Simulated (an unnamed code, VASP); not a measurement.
## WO2F2 (Pmc2_1): VASP beside the unnamed code

Wanted: the spread between two codes on one cell, functional and k mesh. The cell is taken from a series of runs on this material, whose earlier steps may have relaxed, scaled, displaced or heated it; both programs get it as it stands.

Main program and level: unnamed code; plane waves, with VASP 6.6.1 beside it; PBEsol.

### 1. The structure

The structure is orthorhombic, space group Pmc2_1 (No. 26). Conventional cell: a = 6.514 Å, b = 3.881 Å, c = 7.671 Å, α = 90.00°, β = 90.00°, γ = 90.00°. W has 4 O at 1.76 to 2.13 Å and 2 F at 1.86 Å nearest. O has 2 W at 1.76 to 2.13 Å nearest. O has 2 W at 1.78 to 2.08 Å nearest. Nearest to F lie 1 W at 1.86 Å. Farther neighbours and most contacts between anions are not listed.

### 2. The unnamed code: relaxation of cell and atoms, PBEsol

The unnamed code runs on its PAW soft_1 files.

The relaxed volume is the usual yardstick between codes: in a stiff, nearly cubic crystal its relative difference is about their pressure difference at one cell divided by the bulk modulus.

input.yaml reads:

```yaml
crystal:
  lattice:
    - [6.5142314, 0.0, 0.0]
    - [0.0, 3.8813345, 0.0]
    - [0.0, 0.0, 7.6705734]
  atoms:
    - { symbol: W, position: [0.0, 0.94587347, 0.01404103] }
    - { symbol: W, position: [0.0, 0.05412653, 0.51404103] }
    - { symbol: O, position: [0.0, 0.49287185, 0.03194412] }
    - { symbol: O, position: [0.0, 0.0051439, 0.28372913] }
    - { symbol: O, position: [0.0, 0.50712815, 0.53194412] }
    - { symbol: O, position: [0.0, 0.9948561, 0.78372913] }
    - { symbol: F, position: [0.2805228, 0.01385794, 0.04658186] }
    - { symbol: F, position: [0.7194772, 0.01385794, 0.04658186] }
    - { symbol: F, position: [0.2805228, 0.98614206, 0.54658186] }
    - { symbol: F, position: [0.7194772, 0.98614206, 0.54658186] }
basis:
  ecutwfc: 420
  xc_grid: 2
hamiltonian:
  xc: pbesol
  pseudopotentials: { kind: paw, paw: { folder: soft_1 }, xc_functional: pbe }
kpoints:
  mp_grid: { grid: [4, 7, 4] }
scf:
  occupations: { method: fermi_dirac, width: 0.01 }
  max_iter: 150
output:
  forces: true
  stress: true
relax:
  f_tol: 0.01
  max_steps: 60
  cell: {}
checkpoint:
  write: "../pbesol.run"
  compress: false
  write_wavefunctions: false
  write_every: 100000
```

On the command line:

```sh
$ dft run input.yaml --threads 4 --pin off --max-ram 7536MiB --backend cpu --events-out ev --progress --plain --runs-dir out
```

Numbers of over 12 decimals in the logs are rounded to 6 here.

The program printed:

```text
Engine: dft, aarch64-unknown-linux-gnu
Pseudopotentials: kind: paw
Pseudopotential: W, paw, valence charge 14, recommended cutoff 420 eV (normal), soft_1/W.paw
Pseudopotential: O, paw, valence charge 6, recommended cutoff 420 eV (normal), soft_1/O.paw
Pseudopotential: F, paw, valence charge 7, recommended cutoff 420 eV (normal), soft_1/F.paw
Functional definition: PBEsol
  exchange = pbesol_x
  correlation = pbesol_c
Crystal: 10 atoms, lattice volume = 193.942 Å³
Basis set: ecut = 420 eV, 3797 PW (Γ), exchange–correlation on 90×54×108 points (8 copies of the dense FFT grid, shifted against one another)
Bands: 50, of which v1, the nominal top of the filled ones, is band 40 counted from 1 (39 counted from 0)
Symmetry: 4 space group operations
Space group: Pmc21 (ITA 26), of the structure as read, at distance tolerance 5.8e-5 Å
k-points: 36 of 112 (time reversal used)
Non-local potential: W, projectors of the file, l = 0: 3, l = 1: 2, l = 2: 2, l = 3: 1
Non-local potential: O, projectors of the file, l = 0: 2, l = 1: 2, l = 2: 1
Non-local potential: F, projectors of the file, l = 0: 2, l = 1: 2, l = 2: 1
PAW form: soft (Blöchl's): semilocal exchange-correlation on the pseudo side does not see the compensation charge
PAW frozen core: W, regenerated for the run's functional, and the local potential with it (the file was generated under x = pbe(κ = 0.804, μ = 0.219515), c = pbe(β = 0.066725))
PAW frozen core: O, regenerated for the run's functional, and the local potential with it (the file was generated under x = pbe(κ = 0.804, μ = 0.219515), c = pbe(β = 0.066725))
PAW frozen core: F, regenerated for the run's functional, and the local potential with it (the file was generated under x = pbe(κ = 0.804, μ = 0.219515), c = pbe(β = 0.066725))
PAW one-centre angular grid: W, 590 points (default); XC on 64 Gauss nodes
PAW one-centre angular grid: O, 110 points (default); XC on 64 Gauss nodes
PAW one-centre angular grid: F, 110 points (default); XC on 64 Gauss nodes
Initial density: superposition of atomic densities (chi_scale 0.1, normalization cell, long waves kept (reshape's long-wave potential 0.54 eV rms))
Initial wavefunctions: pseudopotential atomic-orbital guess
Functional: x = pbesol(κ = 0.804, μ = 0.123457), c = pbesol(β = 0.046)
SCF iter   1: F=—  HF=-25972.863515 eV  |F-HF|=—  |Δ(HF+E_count)|=         —  Δρ=1.44e-1  dr2=4.61e1  ethr=3.10e-3  ⟨swp⟩=6.0  Hψ=6641  notcnv=0  defer=13
preconditioner: auto → Resta (q_TF=auto, 2.354 Å⁻¹)  ε∞=3.9  [insulator: Δε(μ)=1.114 eV  Ē_g=12.610 eV  σ=0.010 eV  W_gap=1.00  n_scr=42 (ndim 8)  ℏωp=21.3 eV  f_vac=0.344  D(μ)=0.00/eV (n_scr^D=0)  ε∞_Penn≈3.9]
SCF iter   2: F=—  HF=-25965.731214 eV  |F-HF|=—  |Δ(HF+E_count)|=    7.13e0  Δρ=9.14e-2  dr2=8.78e0  ethr=3.10e-3  ⟨swp⟩=4.0  Hψ=4361  notcnv=0  defer=151
SCF iter   3: F=—  HF=-25963.762460 eV  |F-HF|=—  |Δ(HF+E_count)|=    1.97e0  Δρ=2.46e-2  dr2=8.88e-1  ethr=3.10e-3  ⟨swp⟩=2.1  Hψ=3463  notcnv=0  defer=144
SCF iter   4: F=—  HF=-25963.585776 eV  |F-HF|=—  |Δ(HF+E_count)|=   1.77e-1  Δρ=1.12e-2  dr2=3.78e-1  ethr=1.11e-3  ⟨swp⟩=2.0  Hψ=3177  notcnv=0  defer=144
SCF iter   5: F=—  HF=-25963.523027 eV  |F-HF|=—  |Δ(HF+E_count)|=   6.27e-2  Δρ=4.55e-3  dr2=7.10e-2  ethr=4.73e-4  ⟨swp⟩=2.0  Hψ=2736  notcnv=0  defer=144
SCF iter   6: F=—  HF=-25963.510998 eV  |F-HF|=—  |Δ(HF+E_count)|=   1.20e-2  Δρ=2.31e-3  dr2=1.79e-2  ethr=8.87e-5  ⟨swp⟩=2.7  Hψ=3219  notcnv=0  defer=146
SCF iter   7: F=—  HF=-25963.514454 eV  |F-HF|=—  |Δ(HF+E_count)|=   3.46e-3  Δρ=1.41e-3  dr2=4.46e-3  ethr=2.24e-5  ⟨swp⟩=2.1  Hψ=2832  notcnv=0  defer=146
SCF iter   8: F=—  HF=-25963.514562 eV  |F-HF|=—  |Δ(HF+E_count)|=   1.08e-4  Δρ=9.01e-4  dr2=1.91e-3  ethr=5.57e-6  ⟨swp⟩=2.0  Hψ=2728  notcnv=0  defer=146
SCF iter   9: F=—  HF=-25963.514358 eV  |F-HF|=—  |Δ(HF+E_count)|=   2.03e-4  Δρ=1.19e-4  dr2=4.04e-5  ethr=2.38e-6  ⟨swp⟩=2.0  Hψ=2720  notcnv=0  defer=146
SCF iter  10: F=—  HF=-25963.514664 eV  |F-HF|=—  |Δ(HF+E_count)|=   3.06e-4  Δρ=3.24e-5  dr2=2.38e-6  ethr=5.04e-8  ⟨swp⟩=2.2  Hψ=2877  notcnv=0  defer=146
SCF iter  11: F=-25963.514660 eV  HF=-25963.514660 eV  |F-HF|=7.17e-7  |Δ(HF+E_count)|=   4.08e-6  Δρ=6.27e-6  dr2=9.60e-8  ethr=1.25e-10  ⟨swp⟩=3.9  Hψ=7507  notcnv=0
SCF 1 converged in 11 iterations: F = -25963.514660 eV  dr2 = 9.60e-8
  greatest PAW one-centre occupation: 1.000 electrons in one spin orbital (limit 2), on the W atom at site 1 (counted from 0), in its partial waves of l = 0
relax step   1: F+E_penalty+E_count = -25963.51465965 eV  Δ(F+E_penalty+E_count) = +0.000e0 eV  max|allowed force component| = 4.060e-1 eV/Å  Δτ_max = 0.0000 Å  P = -1.121 GPa  Ω = 193.942 Å³  (11 SCF iters, dr2 threshold 1.00e-7 eV, accepted)
[...]
relax step  13: F+E_penalty+E_count = -25963.53386864 eV  Δ(F+E_penalty+E_count) = +3.665e-3 eV  max|allowed force component| = 5.570e-2 eV/Å  Δτ_max = 0.0192 Å  P = +0.179 GPa  Ω = 203.440 Å³  energy of the carried Pulay correction = -3.985e-3 eV  (9 SCF iters, dr2 threshold 1.80e-8 eV, accepted)
[...]
relax step  14: F+E_penalty+E_count = -25963.53372952 eV  Δ(F+E_penalty+E_count) = +1.391e-4 eV  max|allowed force component| = 2.784e-3 eV/Å  Δτ_max = 0.0039 Å  P = +0.005 GPa  Ω = 203.627 Å³  energy of the carried Pulay correction = -4.395e-3 eV  (5 SCF iters, dr2 threshold 1.94e-7 eV, accepted)
[...]
relax step  15: F+E_penalty+E_count = -25963.53870416 eV  Δ(F+E_penalty+E_count) = -4.975e-3 eV  max|allowed force component| = 2.827e-3 eV/Å  Δτ_max = 0.0000 Å  P = +0.013 GPa  Ω = 203.627 Å³  stress off target by 2.98e-2 GPa  SCF on the basis re-selected at this cell (its energy is not comparable with the rows above)  (7 SCF iters)
basis re-selected at this cell: Δ(F+E_penalty+E_count) = -4.975e-3 eV, ΔP = +0.009 GPa vs the last step (what re-selecting the basis moved, of the pressure what is left beyond the Pulay correction that the steps carried, after the strain that the cell walked since its last selection, with what the two solves' SCF thresholds leave and, on support functions, any second-order correction that the steps lacked; it is no m [...]
SCF converged after 7 iterations
Free energy (F): -25963.538704 eV
Harris-Foulkes:  -25963.538704 eV  (|F-HF|=5.46e-11)
Internal energy: -25963.538704 eV  (E = F + TS)
E sigma→0 (E₀):  -25963.538704 eV
Fermi energy:    1.018021 eV
--- Per-component energies (eV) ---
  E_band       = -1231.543948
  E_kinetic    = 2282.155785
  E_local      = -11264.808982  (includes V_loc(G=0)·N_el)
  E_nonlocal   = 515.603787
  E_hartree    = 4613.291260
  E_xc         = -1107.149641
  E_vxc        = -1201.702762  (∫ρ·V_xc dr)
  E_paw        = -18320.348604  (= ΣΔE_a)
  E_vpaw       = -789.380625  (= ΣTr[D̂ρ^β])
  E_aug_tail   = 0.006172  (compensation charges beyond the density's cutoff)
  E_ewald      = -2683.043119
  E_core_change = 0.754638  (= ΣΔE_core)
  E_smearing   = -0.000000  (= −TS)
  E_closure    = 0.000000  (closes the sum)
  Σ components = -25963.538704   (vs F -25963.538704, Δ=0.00e0)
--- Forces (eV/Å), atoms counted from 1 ---
  atom   1  W      0.00000000     0.00001108    -0.00010019
  atom   2  W      0.00000000    -0.00001108    -0.00010019
  atom   3  O      0.00000000     0.00233774     0.00030505
  atom   4  O      0.00000000     0.00005214     0.00160702
  atom   5  O      0.00000000    -0.00233774     0.00030505
  atom   6  O      0.00000000    -0.00005214     0.00160702
  atom   7  F     -0.00282724    -0.00070870    -0.00090611
  atom   8  F      0.00282724    -0.00070870    -0.00090611
  atom   9  F     -0.00282724     0.00070870    -0.00090611
  atom  10  F      0.00282724     0.00070870    -0.00090611
  max |Σ_I F_I| component: 6.83e-7 eV/Å
--- Stress (GPa, compression-positive) ---
        0.029848       0.000000       0.000000
        0.000000       0.003968       0.000000
        0.000000       0.000000       0.006642
  P = ⅓ Tr σ = 0.0135 GPa (0.135 kbar)
--- Relaxed structure (12 steps of the walk, 11 accepted, 3 SCFs on fresh bases) ---
  F+E_penalty+E_count = -25963.53870416 eV   max|allowed force component| = 2.827e-3 eV/Å   (the final SCF, on the basis selected at the relaxed cell)
  cell:  # Å, volume = 203.6271 Å³
    - [6.840694, 0.0, 0.0]
    - [0.0, 3.876525, 0.0]
    - [0.0, 0.0, 7.678791]
  atoms:
    - { symbol: W, position: [0, 0.949030, 0.013491] }
    - { symbol: W, position: [0, 0.050970, 0.513491] }
    - { symbol: O, position: [0, 0.496111, 0.031352] }
    - { symbol: O, position: [0, 0.00425878, 0.284075] }
    - { symbol: O, position: [0, 0.503889, 0.531352] }
    - { symbol: O, position: [0, 0.995741, 0.784075] }
    - { symbol: F, position: [0.265097, 0.018512, 0.046980] }
    - { symbol: F, position: [0.734903, 0.018512, 0.046980] }
    - { symbol: F, position: [0.265097, 0.981488, 0.546980] }
    - { symbol: F, position: [0.734903, 0.981488, 0.546980] }
```

Elapsed: 96 s, on 4 threads of Arm Neoverse V2, shared host; peak memory 0.65 GiB.

In the SCF lines HF is the Harris–Foulkes energy and dr2 the Hartree energy of the density residual, in eV; the loop may stop once dr2 is under the threshold and the program's other checks hold. Hψ counts applications of the Hamiltonian.

[end of part 1 of 2]

[Lines on the potential files, build, host, timing and source positions are cut from VASP's logs without a mark.]

[Logs are printed without paths, hosts, clocks, repeated set-up lines and the standing remarks that a program may print on its own settings, such as how far it seeks lower states.]

[Hosts, paths, dates, database ids (printed as entryN), source tags and the programs' standing remarks are cut or masked in the printed files.]

[VASP runs that did not converge can be left out without a line of their own.]
